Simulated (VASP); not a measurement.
Wanted: an ASE script for a VASP 6.6.1 run.

- Task: single point
- Functional: RPBE
- Potentials or basis: VASP PAW PBE potentials, release 64 (Sn_d_GW, As_GW)
- Cutoff: 550 eV
- k mesh: 8 × 8 × 8
- Occupations: gaussian, width 0.02 eV
- Spin: no spin polarisation
- Further INCAR settings: ALGO = Fast; EDIFF = 1.00e-06; NBANDS = 16

The structure of SnAs lies in SnAs.xyz:

```xyz
2
Lattice="0.0000000000 2.8405000000 2.8405000000 2.8405000000 0.0000000000 2.8405000000 2.8405000000 2.8405000000 0.0000000000" Properties=species:S:1:pos:R:3 pbc="T T T"
Sn     0.0000000000      0.0000000000      0.0000000000
As     2.8405000000      2.8405000000      2.8405000000
```

These files were run (other wordings do the same):

run.py

```python
from ase.calculators.vasp import Vasp
from ase.dft.bandgap import bandgap
from ase.io import read

atoms = read('SnAs.xyz')
calc = Vasp(
    directory='calc',
    xc='rpbe',
    pp='PBE',
    setups='gw',
    prec='Accurate',
    encut=550,
    ediff=1e-06,
    ismear=0,
    sigma=0.02,
    lreal=False,
    lasph=True,
    nelm=100,
    algo='Fast',
    isif=2,
    lwave=False,
    lcharg=True,
    lelf=True,
    lvhar=True,
    kpts=[8, 8, 8],
    gamma=True,
    nbands=16,
)
atoms.calc = calc

print('energy (eV):', atoms.get_potential_energy())
print('free energy (eV):', atoms.get_potential_energy(force_consistent=True))
print('forces (eV/A):')
print(atoms.get_forces())
print('stress (eV/A^3, Voigt):', atoms.get_stress())
print('Fermi level (eV):', calc.get_fermi_level())
gap, top, bottom = bandgap(calc)
print('band gap (eV):', gap, 'from (spin, k, band)', top, 'to', bottom)
```

Potentials or basis: VASP PAW PBE potentials, release 64 (Sn_d_GW, As_GW).

Run with:

```bash
$ python run.py
```

It gave:

The pressure is 6.7 GPa. The band gap on the k mesh is none (metal or under the smearing width).

Caveat: the PAW data sets were made with another functional, which shifts forces and pressure a little.

Wall time 25 s on 1 thread of Intel(R) Xeon(R) Platinum 8559C (Emerald Rapids) (shared host), peak memory 0.2 GiB.
